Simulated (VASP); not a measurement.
# YCo2 (Fd-3m) in VASP: settings compared, part 2 of 2

VASP 6.6.1. The steps go on from the part before.

### Step 3. Relaxation of cell and atoms, r2SCAN

Contents of POSCAR:

```
YCo2
1.0
    0.0000000000      3.6510200000      3.6510200000
    3.6510200000      0.0000000000      3.6510200000
    3.6510200000      3.6510200000      0.0000000000
Y Co
2 4
Direct
    0.0000000000      0.0000000000      0.0000000000
    0.2500000000      0.2500000000      0.2500000000
    0.6250000000      0.6250000000      0.6250000000
    0.1250000000      0.6250000000      0.6250000000
    0.6250000000      0.6250000000      0.1250000000
    0.6250000000      0.1250000000      0.6250000000
```

Contents of INCAR.step1:

```
PREC     = Accurate       # precision mode
ENCUT    = 600            # plane-wave cutoff, eV
ISMEAR   = -1             # smearing method
SIGMA    = 0.1            # smearing width, eV
LREAL    = False          # projectors in reciprocal space
LASPH    = True           # aspherical terms in the spheres
NELM     = 80             # most SCF steps
GGA      = PE             # functional
ALGO     = Normal         # electronic algorithm
EDIFF    = 1E-4           # SCF threshold, eV
LWAVE    = True           # write WAVECAR
LCHARG   = False          # write CHGCAR
```

Contents of INCAR.step2:

```
PREC     = Accurate       # precision mode
ENCUT    = 600            # plane-wave cutoff, eV
EDIFF    = 1E-6           # SCF threshold, eV
ISMEAR   = -1             # smearing method
SIGMA    = 0.1            # smearing width, eV
LREAL    = False          # projectors in reciprocal space
LASPH    = True           # aspherical terms in the spheres
NELM     = 80             # most SCF steps
ALGO     = Normal         # electronic algorithm
ISIF     = 3              # what is computed and relaxed
LWAVE    = False          # write WAVECAR
LCHARG   = False          # write CHGCAR
METAGGA  = R2SCAN         # meta-GGA
LMIXTAU  = True         
IBRION   = 2              # ionic algorithm
NSW      = 60             # ionic steps
EDIFFG   = -0.01          # ionic threshold
ISTART   = 1
```

Contents of KPOINTS:

```
regular mesh
0
Gamma
  4 4 4
```

Potentials or basis: VASP PAW PBE potentials, release 64 (Y_sv, Co).

Started as:

```bash
$ cat potpaw_PBE.64/Y_sv/POTCAR potpaw_PBE.64/Co/POTCAR > POTCAR
$ cp INCAR.step1 INCAR
$ mpirun -np 1 vasp_std > vasp.out
$ cp INCAR.step2 INCAR
$ mpirun -np 1 vasp_std > vasp.out
```

OUTCAR:

```text
PREC = Accurate
   ENCUT = 600
   EDIFF = 1E-6
   ISMEAR = -1
   LREAL = False
   LASPH = True
   NELM = 80
   ISIF = 3
   METAGGA = R2SCAN
   IBRION = 2
   NSW = 60
   EDIFFG = -0.01
   ISTART = 1

 ion  position               nearest neighbor table
   1  0.000  0.000  0.000-   5 3.03   6 3.03   4 3.03   5 3.03   3 3.03   3 3.03   4 3.03   6 3.03
                             3 3.03   4 3.03   5 3.03   6 3.03   2 3.16   2 3.16   2 3.16   2 3.16
   2  0.250  0.250  0.250-   4 3.03   5 3.03   5 3.03   6 3.03   6 3.03   3 3.03   3 3.03   4 3.03
                             4 3.03   5 3.03   6 3.03   3 3.03   1 3.16   1 3.16   1 3.16   1 3.16
   3  0.625  0.625  0.625-   4 2.58   5 2.58   6 2.58   5 2.58   6 2.58   4 2.58   1 3.03   2 3.03
                             1 3.03   2 3.03   1 3.03   2 3.03
   4  0.125  0.625  0.625-   3 2.58   5 2.58   6 2.58   3 2.58   5 2.58   6 2.58   2 3.03   1 3.03
                             2 3.03   1 3.03   1 3.03   2 3.03
   5  0.625  0.625  0.125-   3 2.58   3 2.58   4 2.58   6 2.58   6 2.58   4 2.58   1 3.03   2 3.03
                             1 3.03   2 3.03   1 3.03   2 3.03
   6  0.625  0.125  0.625-   3 2.58   5 2.58   3 2.58   4 2.58   5 2.58   4 2.58   1 3.03   2 3.03
                             2 3.03   1 3.03   1 3.03   2 3.03

  LATTYP: Found a face centered cubic cell.
 ALAT       =     7.3020400000

  Lattice vectors:

 A1 = (   0.0000000000,   3.6510200000,   3.6510200000)
 A2 = (   3.6510200000,   0.0000000000,   3.6510200000)
 A3 = (   3.6510200000,   3.6510200000,   0.0000000000)

Analysis of symmetry for initial positions (statically):
=====================================================================
 Subroutine PRICEL returns:
 Original cell was already a primitive cell.

 Routine SETGRP: Setting up the symmetry group for a
 face centered cubic supercell.

 Subroutine GETGRP returns: Found 48 space group operations
 (whereof 24 operations were pure point group operations)
 out of a pool of 48 trial point group operations.

The static configuration has the point symmetry T_d .
 The point group associated with its full space group is O_h .

Analysis of symmetry for dynamics (positions and initial velocities):
=====================================================================
 Subroutine PRICEL returns:
 Original cell was already a primitive cell.

 Routine SETGRP: Setting up the symmetry group for a
 face centered cubic supercell.

 Subroutine GETGRP returns: Found 48 space group operations
 (whereof 24 operations were pure point group operations)
 out of a pool of 48 trial point group operations.

The dynamic configuration has the point symmetry T_d .
 The point group associated with its full space group is O_h .

 Subroutine INISYM returns: Found 48 space group operations
 (whereof 24 operations are pure point group operations),
 and found     1 'primitive' translations

----------------------------------------------------------------------------------------

                                     Primitive cell

  volume of cell :      97.3358

  direct lattice vectors                    reciprocal lattice vectors
     0.000000000  3.651020000  3.651020000    -0.136948031  0.136948031  0.136948031
     3.651020000  0.000000000  3.651020000     0.136948031 -0.136948031  0.136948031
     3.651020000  3.651020000  0.000000000     0.136948031  0.136948031 -0.136948031

  length of vectors
     5.163322000  5.163322000  5.163322000     0.237200948  0.237200948  0.237200948

  position of ions in fractional coordinates (direct lattice)
     0.000000000  0.000000000  0.000000000
     0.250000000  0.250000000  0.250000000
     0.625000000  0.625000000  0.625000000
     0.125000000  0.625000000  0.625000000
     0.625000000  0.625000000  0.125000000
     0.625000000  0.125000000  0.625000000

[... 31 lines left out ...]
 ===========================================

 Found      8 irreducible k-points:

 Following reciprocal coordinates:
            Coordinates               Weight
  0.000000  0.000000  0.000000      1.000000
  0.250000  0.000000  0.000000      8.000000
  0.500000  0.000000  0.000000      4.000000
  0.250000  0.250000  0.000000      6.000000
  0.500000  0.250000  0.000000     24.000000
 -0.250000  0.250000  0.000000     12.000000
  0.500000  0.500000  0.000000      3.000000
 -0.250000  0.500000  0.250000      6.000000
   k-points           NKPTS =      8   k-points in BZ     NKDIM =      8   number of bands    NBANDS=     34
   number of dos      NEDOS =    301   number of ions     NIONS =      6
   total plane-waves  NPLWV =  74088
   dimension x,y,z NGX =    42 NGY =   42 NGZ =   42
   dimension x,y,z NGXF=    84 NGYF=   84 NGZF=   84
   ions per type =               2   4
   NGX,Y,Z   is equivalent  to a cutoff of  13.52, 13.52, 13.52 a.u.
   NGXF,Y,Z  is equivalent  to a cutoff of  27.05, 27.05, 27.05 a.u.
 SYSTEM =  unknown system
   PREC   = accura    normal or accurate (medium, high low for compatibility)
   ISTART =      1    job   : 0-new  1-cont  2-samecut
   ICHARG =      0    charge: 1-file 2-atom 10-const
   ISPIN  =      1    spin polarized calculation?
   LNONCOLLINEAR =      F non collinear calculations
   LSORBIT =      F    spin-orbit coupling
   LASPH  =      T    aspherical Exc in radial PAW
   ENCUT  =  600.0 eV  44.10 Ry    6.64 a.u.  10.31 10.31 10.31*2*pi/ulx,y,z
   NELM   =     80;   NELMIN=  2; NELMDL=  0     # of ELM steps
   EDIFF  = 0.1E-05   stopping-criterion for ELM
   LREAL  =      F    real-space projection
   EDIFFG = -.1E-01   stopping-criterion for IOM
   NSW    =     60    number of steps for IOM
   IBRION =      2    ionic relax: 0-MD 1-quasi-New 2-CG
   NFREE  =      1    steps in history (QN), initial steepest desc. (CG)
   ISIF   =      3    stress and relaxation
   ISYM   =      2    0-nonsym 1-usesym 2-fastsym
   POTIM  = 0.5000    time-step for ionic-motion
   TEBEG  =    0.0;   TEEND  =   0.0 temperature during run
   PSTRESS=    0.0 pullay stress
   NELECT =      58.0000    total number of electrons
   NUPDOWN=      -1.0000    fix difference up-down
   EMIN   =  10.00;   EMAX   =-10.00  energy-range for DOS
   EFERMI =   0.00;   METHOD = LEGACY
   ISMEAR =    -1;   SIGMA  =   0.10  broadening in eV -4-tet -1-fermi 0-gaus
   EFERMI_NEDOS =   21; number of points for ismear=-14 and -15
   IALGO  =     38    algorithm
   IMIX   =      4    mixing-type and parameters
     AMIX     =   0.40;   BMIX     =  1.00
     AMIX_MAG =   1.60;   BMIX_MAG =  1.00
  volume/ion in A,a.u.               =      16.22       109.48
  Fermi-wavevector in a.u.,A,eV,Ry     =   1.377611  2.603307 25.821303  1.897812
  Thomas-Fermi vector in A             =   2.502748
   LORBIT       =      0    0 simple, 1 ext, 2 COOP (PROOUT), +10 PAW based schemes
   METAGGA = R2SCAN    functional components
   LHFCALC =     F    Hartree Fock is set to
   AEXX    =    0.0000 exact exchange contribution
   IVDW    =     0    specifies the selected vdW correction
   LEPSILON=     F    determine dielectric tensor
   LRPA    =     F    only Hartree local field effects (RPA)
 conjugate gradient relaxation of ions
 non-spin polarized calculation
  energy-cutoff  :      600.00
  volume of cell :       97.34
 maximum number of plane-waves:      3287
 NGX is ok and might be reduce to    42
   NGX = 21   NGY = 21   NGZ = 21

--------------------------------------- Ionic step        1  -------------------------------------------

 number of electron      58.0000018 magnetization

 Free energy of the ion-electron system (eV)
  ---------------------------------------------------
  ext. energy  EPLUGINS =         0.00000000
  ---------------------------------------------------
  free energy    TOTEN  =       -92.91878174 eV

  energy without entropy =      -92.61491975  energy(sigma->0) =      -92.76685074

------------------------ aborting loop because EDIFF is reached ----------------------------------------

  FORCE on cell =-STRESS in cart. coord.  units (eV):
  Direction    XX          YY          ZZ          XY          YZ          ZX
  --------------------------------------------------------------------------------------
  -------------------------------------------------------------------------------------
  Total       -7.0800719     -7.0800719     -7.0800719     -0.0000000      0.0000000     -0.0000000
  in kB     -116.5401622   -116.5401622   -116.5401622     -0.0000000      0.0000000     -0.0000000
  external PRESSURE =    -116.5401622 kB  Pullay stress =       0.0000000 kB
[... 67 lines left out ...]
--------------------------------------- Ionic step        3  -------------------------------------------

 number of electron      58.0000002 magnetization

 Free energy of the ion-electron system (eV)
  ---------------------------------------------------
  ext. energy  EPLUGINS =         0.00000000
  ---------------------------------------------------
  free energy    TOTEN  =       -93.29885255 eV

  energy without entropy =      -93.04336912  energy(sigma->0) =      -93.17111084

 E-fermi :   7.3599     XC(G=0): -13.2031

 val. band max:        7.3527025900   @ k =   0.2500   0.2500   0.0000
 cond. band min:       7.4322671637   @ k =   0.2500   0.2500   0.0000
 fundamental gap:      0.0795645737
 Fermi energy:         7.3598665398

 k-point     1 :       0.0000    0.0000    0.0000
  band No.  band energies     occupation
      1     -36.0302      2.00000
      2     -35.7361      2.00000
      3     -15.6933      2.00000
      4     -15.6933      2.00000
      5     -15.6933      2.00000
      6     -15.0848      2.00000
[... 318 lines left out ...]
  FREE ENERGIE OF THE ION-ELECTRON SYSTEM (eV)
  ---------------------------------------------------
  free  energy   TOTEN  =       -93.2988525504 eV

  energy  without entropy=      -93.0433691239  energy(sigma->0) =      -93.17111084

 reached required accuracy - stopping structural energy minimisation
```

It took 6.4 min on 1 thread of Intel Xeon 6975P-C (Granite Rapids), shared host; peak memory 0.32 GiB.

Results:

```yaml
Free_energy: -93.2989 eV
Relaxed_volume: 14.65 Å³/atom
Relaxed_cell: a = 4.991 Å, b = 4.991 Å, c = 4.991 Å, α = 60.00°, β = 60.00°, γ = 60.00°
Space_group_after_relaxing_to_0.1_Å: Fd-3m (No. 227)
Energy_gained_by_relaxing: 63.3 meV/atom
Ionic_steps: 3
Pressure_after_relaxing: -0.1 GPa
Band_gap_on_the_k_mesh: zero (bands 29 and 30 overlap by 0.48 eV)
```

The path:
| step | energy change (eV) | largest force (eV/Å) | pressure (GPa) | volume (Å³) |
| --- | --- | --- | --- | --- |
| 1 | 0.0000 | 0.0000 | -11.65 | 97.34 |
| 2 | -0.1595 | 0.0000 | 12.18 | 81.64 |
| 3 | -0.3801 | 0.0000 | -0.08 | 87.90 |

Final structure:
```xyz
6
Lattice="0.0000 3.5290 3.5290 3.5290 0.0000 3.5290 3.5290 3.5290 0.0000" Properties=species:S:1:pos:R:3 pbc="T T T"
Y     0.0000    0.0000    0.0000
Y     1.7645    1.7645    1.7645
Co    4.4112    4.4112    4.4112
Co    4.4112    2.6467    2.6467
Co    2.6467    2.6467    4.4112
Co    2.6467    4.4112    2.6467
```

Caveat: the k points lie up to 0.39 Å⁻¹ apart in the final cell; the PAW data sets were made with another functional, which shifts forces and pressure a little; the run has no spin polarisation. Spin polarisation is off, so any magnetic state and its effect on volume and gap are missing.

The gap in the log of VASP goes by the Fermi energy; the results here count the filled bands.